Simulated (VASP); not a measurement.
Runs of VASP 6.6.1 on Ag3Au2. The cell holds a slab with vacuum, 5 atoms: a = 2.915 Å, b = 2.915 Å, c = 24.461 Å, α = 90.00°, β = 90.00°, γ = 120.00°. 

```csv
task,level,U,cell,smearing,dipole correction,LDAUTYPE,hund's J,atoms held fixed (from 0),gap on the mesh (eV),largest force (eV/Å),work function (eV)
single point,PBE,-,"the (0 0 1) slab of AgAu, cut from the database cell, not relaxed",fermi-dirac 0.05 eV,yes,-,-,-,none,0.22,4.71
single point,RPBE+D3+U,"Ag d U = 4 eV, J = 1.0 eV, Au d U = 6.2 eV, J = 1.0 eV","the (0 0 1) slab of AgAu, cut from the database cell, not relaxed",fermi-dirac 0.02 eV,-,1,1,-,none,(b),-
relaxation of the atoms,PBE+D4,-,"atoms relaxed from: the (0 0 1) slab of AgAu, cut from the database cell, not relaxed",gaussian 0.05 eV,yes,-,-,"[0, 3]",none,-,-
relaxation of the atoms,PBEsol,-,"atoms relaxed from: the (0 0 1) slab of AgAu, cut from the database cell, not relaxed",gaussian 0.05 eV,yes,-,-,"[0, 3]",none,-,-
work function,PBE,-,"the (0 0 1) slab of AgAu, cut from the database cell, not relaxed",gaussian 0.05 eV,yes,-,-,-,none,(a),4.74
```

Alike in all rows: potentials or basis VASP PAW PBE potentials, release 64 (Ag, Au); no spin polarisation; k mesh 10 × 10 × 1; cutoff (eV) 520.

Question: Estimate the missing entries.

Answer: (a) 0.23; (b) 0.33.

Caveats: the PAW data sets were made with another functional, which shifts forces and pressure a little (some runs); U without spin polarisation on a metal has little footing (some runs); the U is typed as a test and isn't derived for this compound (some runs).

A k mesh can miss the band edges, and the runs leave out spin-orbit coupling on Ag, Au.

A gap of «none» marks a metal or a gap under the smearing width.

Run times: 5 timed runs behind this took 98 s to 16 min of wall time each (median 3.1 min), on one MPI rank of Intel Xeon Platinum 8559C (Emerald Rapids). Of these: RPBE+D3+U single point, 2.6 min; PBE single point, 3.1 min; PBEsol relaxation, 11 min; PBE+D4 relaxation, 16 min. Launch command: `mpirun -np 1 vasp_std > vasp.out`. The times give a sense of scale, and aren't a controlled comparison. The hosts were shared, so the times are rough.
